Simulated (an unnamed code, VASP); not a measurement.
# Cross-check of AlAs between VASP and the unnamed code

One calculation is typed for both programs; each brings its own data sets. How far apart do they land? The cell is taken from a series of runs on this material, whose earlier steps may have relaxed, scaled, displaced or heated it; both programs get it as it stands.

Main program and level: unnamed code; plane waves, with VASP 6.6.1 beside it; LDA.

### 1. The starting structure

Symmetry: R3m, No. 160, trigonal system. The conventional cell has a = 4.060 Å, b = 4.060 Å, c = 9.648 Å, α = 90.00°, β = 90.00°, γ = 120.00°. Nearest to Al lie 4 As at 2.44 to 2.47 Å. Nearest to As lie 4 Al at 2.44 to 2.47 Å. Farther neighbours are not listed.

### 2. The unnamed code: zone-centre phonons, LDA

The unnamed code runs on its PAW soft_1 files.

Second derivatives magnify differences that forces hide, and they need a tight electronic threshold.

The input, input.yaml:

```yaml
crystal:
  lattice:
    - [-0.0569798215, 2.8137456263, 2.8137456263]
    - [2.8137456263, -0.0569798215, 2.8137456263]
    - [2.8137456263, 2.8137456263, -0.0569798215]
  atoms:
    - { symbol: Al, position: [0.0014893962, 0.0014893962, 0.0014893962] }
    - { symbol: As, position: [0.7485106038, 0.7485106038, 0.7485106038] }
kpoints:
  mp_grid: { grid: [12, 12, 12] }
hamiltonian:
  xc: lda
  pseudopotentials: { kind: paw, paw: { folder: soft_1 }, xc_functional: pbe }
scf:
  occupations: { method: fixed }
output:
  eigenvalues: true
phonons:
  method: dfpt
  dielectric: true
  rigid_motions: translations
```

Run with:

```bash
> dft run input.yaml --threads 4 --pin off --max-ram 10240MiB --backend cpu --events-out ev --progress --plain --runs-dir out
```

Numbers of over 12 decimals in the logs are rounded to 6 here.

The program printed:

```text
Engine: dft, x86_64-unknown-linux-gnu
Pseudopotentials: kind: paw
Pseudopotential: Al, paw, valence charge 3, recommended cutoff 420 eV (normal), soft_1/Al.paw
Pseudopotential: As, paw, valence charge 15, recommended cutoff 420 eV (normal), soft_1/As.paw
Functional definition: SPW92
  exchange = slater_x
  correlation = pw_c
Crystal: 2 atoms, lattice volume = 45.907 Å³
Basis set: ecut = 420 eV, 911 PW (Γ), exchange–correlation on 54×54×54 points (8 copies of the dense FFT grid, shifted against one another)
Bands: 13, of which v1, the nominal top of the filled ones, is band 9 counted from 1 (8 counted from 0)
Symmetry: 6 space group operations
k-points: 476 of 1728 (irreducible under 2 space group operations, time reversal used)
Non-local potential: Al, projectors of the file, l = 0: 2, l = 1: 2, l = 2: 1
Non-local potential: As, projectors of the file, l = 0: 2, l = 1: 2, l = 2: 3, l = 3: 1
PAW form: soft (Blöchl's): semilocal exchange-correlation on the pseudo side does not see the compensation charge
PAW frozen core: Al, regenerated for the run's functional, and the local potential with it (the file was generated under x = pbe(κ = 0.804, μ = 0.219515), c = pbe(β = 0.066725))
PAW frozen core: As, regenerated for the run's functional, and the local potential with it (the file was generated under x = pbe(κ = 0.804, μ = 0.219515), c = pbe(β = 0.066725))
PAW one-centre angular grid: Al, 110 points (default); XC on 64 Gauss nodes
PAW one-centre angular grid: As, 590 points (default); XC on 64 Gauss nodes
Initial density: superposition of atomic densities (chi_scale 0.1, normalization cell, long waves kept (reshape's long-wave potential 0.00 eV rms))
Initial wavefunctions: pseudopotential atomic-orbital guess
Functional: x = slater, c = lda
SCF iter   1: F=—  HF=-5287.730904 eV  |F-HF|=—  |Δ(HF+E_count)|=         —  Δρ=3.67e-2  dr2=7.50e-1  ethr=3.10e-3  ⟨swp⟩=4.6  Hψ=31914  notcnv=0  defer=848
preconditioner: auto → none  [insulator: Δε(μ)=1.784 eV  Ē_g=10.053 eV  n_scr=14 (ndim 8)  ℏωp=15.5 eV  f_vac=0.000  ε∞_Penn≈3.4]
SCF iter   2: F=—  HF=-5287.505676 eV  |F-HF|=—  |Δ(HF+E_count)|=   2.25e-1  Δρ=1.54e-2  dr2=8.17e-2  ethr=3.10e-3  ⟨swp⟩=2.1  Hψ=11434  notcnv=0  defer=835
SCF iter   3: F=—  HF=-5287.481707 eV  |F-HF|=—  |Δ(HF+E_count)|=   2.40e-2  Δρ=4.27e-3  dr2=8.74e-3  ethr=4.54e-4  ⟨swp⟩=2.8  Hψ=11436  notcnv=0  defer=883
SCF iter   4: F=—  HF=-5287.478202 eV  |F-HF|=—  |Δ(HF+E_count)|=   3.51e-3  Δρ=8.88e-4  dr2=2.06e-4  ethr=4.86e-5  ⟨swp⟩=2.0  Hψ=11416  notcnv=0  defer=939
SCF iter   5: F=—  HF=-5287.478158 eV  |F-HF|=—  |Δ(HF+E_count)|=   4.30e-5  Δρ=1.70e-4  dr2=5.13e-6  ethr=1.14e-6  ⟨swp⟩=3.0  Hψ=9167  notcnv=0  defer=945
SCF iter   6: F=—  HF=-5287.478159 eV  |F-HF|=—  |Δ(HF+E_count)|=   6.52e-7  Δρ=2.01e-5  dr2=6.70e-8  ethr=2.85e-8  ⟨swp⟩=2.0  Hψ=10270  notcnv=0
SCF iter   7: F=—  HF=-5287.478159 eV  |F-HF|=—  |Δ(HF+E_count)|=   1.34e-7  Δρ=1.02e-6  dr2=3.63e-10  ethr=3.72e-10  ⟨swp⟩=2.5  Hψ=10391  notcnv=0
SCF iter   8: F=-5287.478159 eV  HF=-5287.478159 eV  |F-HF|=9.09e-12  |Δ(HF+E_count)|=  2.81e-10  Δρ=1.99e-7  dr2=1.71e-11  ethr=1.00e-12  ⟨swp⟩=7.7  Hψ=36818  notcnv=0
SCF 1 converged in 8 iterations: F = -5287.478159 eV  dr2 = 1.71e-11
  greatest PAW one-centre occupation: 0.999 electrons in one spin orbital (limit 2), on the As atom at site 1 (counted from 0), in its partial waves of l = 2
NSCF: frozen V_eff on 5 k-points
DFPT response loops at Γ: preconditioner auto → none (the input reference at scf.mixing.eps_inf says where Resta's filter doesn't serve); β = 0.50; Broyden in place of MSR1
── the response to a field inside a basis, on 12×12×12 k-points: an SCF that follows is theirs, and a resumed run solves both again ──
Bands: 10, of which v1, the nominal top of the filled ones, is band 9 counted from 1 (8 counted from 0)
k-points: 182 of 1728 (time reversal used)
Initial density: handed on by an earlier stage of this run
Initial wavefunctions: pseudopotential atomic-orbital guess (no wavefunctions were taken with the density)
Eigensolver: Dense (182 Hₖ)
SCF iter   1: F=—  HF=-5287.476950 eV  |F-HF|=—  |Δ(HF+E_count)|=         —  Δρ=7.71e-5  dr2=9.43e-7  ethr=1.00e-1
preconditioner: auto → none  [insulator: Δε(μ)=1.367 eV  Ē_g=7.581 eV  n_scr=14 (ndim 8)  ℏωp=15.5 eV  f_vac=0.002  ε∞_Penn≈5.2]
SCF iter   2: F=—  HF=-5287.476950 eV  |F-HF|=—  |Δ(HF+E_count)|=   3.05e-9  Δρ=4.22e-5  dr2=3.21e-7  ethr=5.24e-9
SCF iter   3: F=-5287.476951 eV  HF=-5287.476951 eV  |F-HF|=3.57e-8  |Δ(HF+E_count)|=   1.22e-7  Δρ=8.90e-6  dr2=2.88e-8  ethr=1.78e-9
SCF 1 converged in 3 iterations: F = -5287.476951 eV  dr2 = 2.88e-8
DFPT response loops at Γ: mixed as the last ones told, above
WARN: field response: ε∞ stands inside a basis, on 12×12×12 points; the force constants stand on the 12×12×12 k-mesh, whose period is 12.95 times the interband length at k = (0.0000, 0.0000, 0.0000), direct gap 1.568 eV, under 14: take them and everything formed from them as unconverged, and compare with a denser kpoints.mp_grid
SCF converged after 8 iterations
Free energy (F): -5287.478159 eV
Harris-Foulkes:  -5287.478159 eV  (|F-HF|=9.09e-12)
Internal energy: -5287.478159 eV  (E = F + TS)
E sigma→0 (E₀):  -5287.478159 eV
Fermi energy:    5.888046 eV
--- Per-component energies (eV) ---
  E_band       = -279.295404
  E_kinetic    = 120.947192
  E_local      = -2396.559846  (includes V_loc(G=0)·N_el)
  E_nonlocal   = -379.005910
  E_hartree    = 1300.515919
  E_xc         = -107.566804
  E_vxc        = -103.446399  (∫ρ·V_xc dr)
  E_paw        = -2377.585160  (= ΣΔE_a)
  E_vpaw       = -122.262179  (= ΣTr[D̂ρ^β])
  E_aug_tail   = -0.000011  (compensation charges beyond the density's cutoff)
  E_ewald      = -1450.354484
  E_core_change = 2.130946  (= ΣΔE_core)
  E_smearing   = -0.000000  (= −TS)
  E_closure    = 0.000000  (closes the sum)
  Σ components = -5287.478159   (vs F -5287.478159, Δ=0.00e0)
--- Band table (eV; the first three rows and the last of 476) ---
  k-point 0: bands = [... 5 lower, -6.1066, 5.6588, 5.6588, 5.8880, 7.4565, 9.8718, 9.8718, 10.2452]
  k-point 1: bands = [... 5 lower, -6.0408, 4.8651, 5.5904, 5.7903, 8.0454, 9.9959, 10.0053, 10.3436]
  k-point 2: bands = [... 5 lower, -5.8496, 3.5594, 5.4229, 5.6002, 8.3941, 10.3060, 10.5155, 10.7931]
  k-point 475: bands = [... 5 lower, -4.6416, 0.2781, 4.7860, 4.7860, 7.4559, 10.2279, 10.2279, 13.1340]
--- Phonons (Γ-DFPT): 2 representative perturbations + reference, on 476 of 1728 k-points (Σ response iterations 6) ---
  k mesh reduced under 2 symmetry operations, with k and −k counted as one. Each operation leaves every solved perturbation unchanged. A smaller set is not considered because the run solves the response to a homogeneous field
  ASR residual: 4.648e-5 → 0.000e0 eV/Å²; symmetrization residual: 8.610e-7 eV/Å²
  ASR residual per site (eV/Å²): 3.05e-5 4.65e-5
  Γ frequencies (cm⁻¹): 0.00 0.00 0.00 343.14 343.14 351.58
  ε∞ (high-frequency dielectric tensor):
        9.658933    -0.098040    -0.098040
       -0.098040     9.658933    -0.098040
       -0.098040    -0.098040     9.658933
  ε⁰ (static dielectric tensor: ions relaxed, cell fixed):
       11.793530    -0.205657    -0.205657
       -0.205657    11.793530    -0.205657
       -0.205657    -0.205657    11.793530
  ε⁰ − ε∞ (ionic part):
        2.134597    -0.107617    -0.107617
       -0.107617     2.134597    -0.107617
       -0.107617    -0.107617     2.134597
  softest optical mode at Γ: 343.14 cm⁻¹; the repairs (sum rule, projections) moved no ω² at Γ by more than (0.67 cm⁻¹)²
  Born effective charges Z* (e; rows j = field, columns β = displacement):
    site 0:
         2.17210   -0.03834   -0.03834
        -0.03834    2.17210   -0.03834
        -0.03834   -0.03834    2.17210
    site 1:
        -2.17210    0.03834    0.03834
         0.03834   -2.17210    0.03834
         0.03834    0.03834   -2.17210
  Z* charge neutrality: 3.143e-3 e pre-enforcement
  solved inside a basis spanned on kpoints, on 12×12×12 k-points, its susceptibility summed on 16×16×16: ε∞ is read to err by 3.9e-2, Z* by 1.8e-2 e (field_mesh: kpoints solves on kpoints); Z* is corrected for what the basis lacks
  optical modes at Γ without the LO–TO term, one row a degenerate level:
      ω (cm⁻¹)  modes    IR ((D/Å)²/amu)
        343.14      2            11.3649
        351.58      1             5.1065
  optical modes at Γ + LO–TO along q̂ = [1.0000, 0.0000, 0.0000]:
      ω (cm⁻¹)  modes    IR ((D/Å)²/amu)
        343.14      1             5.6824
        348.55      1             5.3460
        382.45      1             5.4429
  optical modes at Γ + LO–TO along q̂ = [0.0000, 1.0000, 0.0000]:
      ω (cm⁻¹)  modes    IR ((D/Å)²/amu)
        343.14      1             5.6824
        348.55      1             5.3460
        382.45      1             5.4429
  optical modes at Γ + LO–TO along q̂ = [0.0000, 0.0000, 1.0000]:
      ω (cm⁻¹)  modes    IR ((D/Å)²/amu)
        343.14      1             5.6824
        348.55      1             5.3460
        382.45      1             5.4429
```

Elapsed: 83 s, on 4 threads of Intel Xeon at 2.50GHz (Skylake/Cascade Lake), shared host; peak memory 1.2 GiB.

(Continued in part 2 of 2.)

[Lines on the potential files, build, host, timing and source positions are cut from VASP's logs without a mark.]

[Logs are printed without paths, hosts, clocks, repeated set-up lines and the standing remarks that a program may print on its own settings, such as how far it seeks lower states.]

[Hosts, paths, dates, database ids (printed as entryN), source tags and the programs' standing remarks are cut or masked in the printed files.]

[VASP runs that did not converge can be left out without a line of their own.]
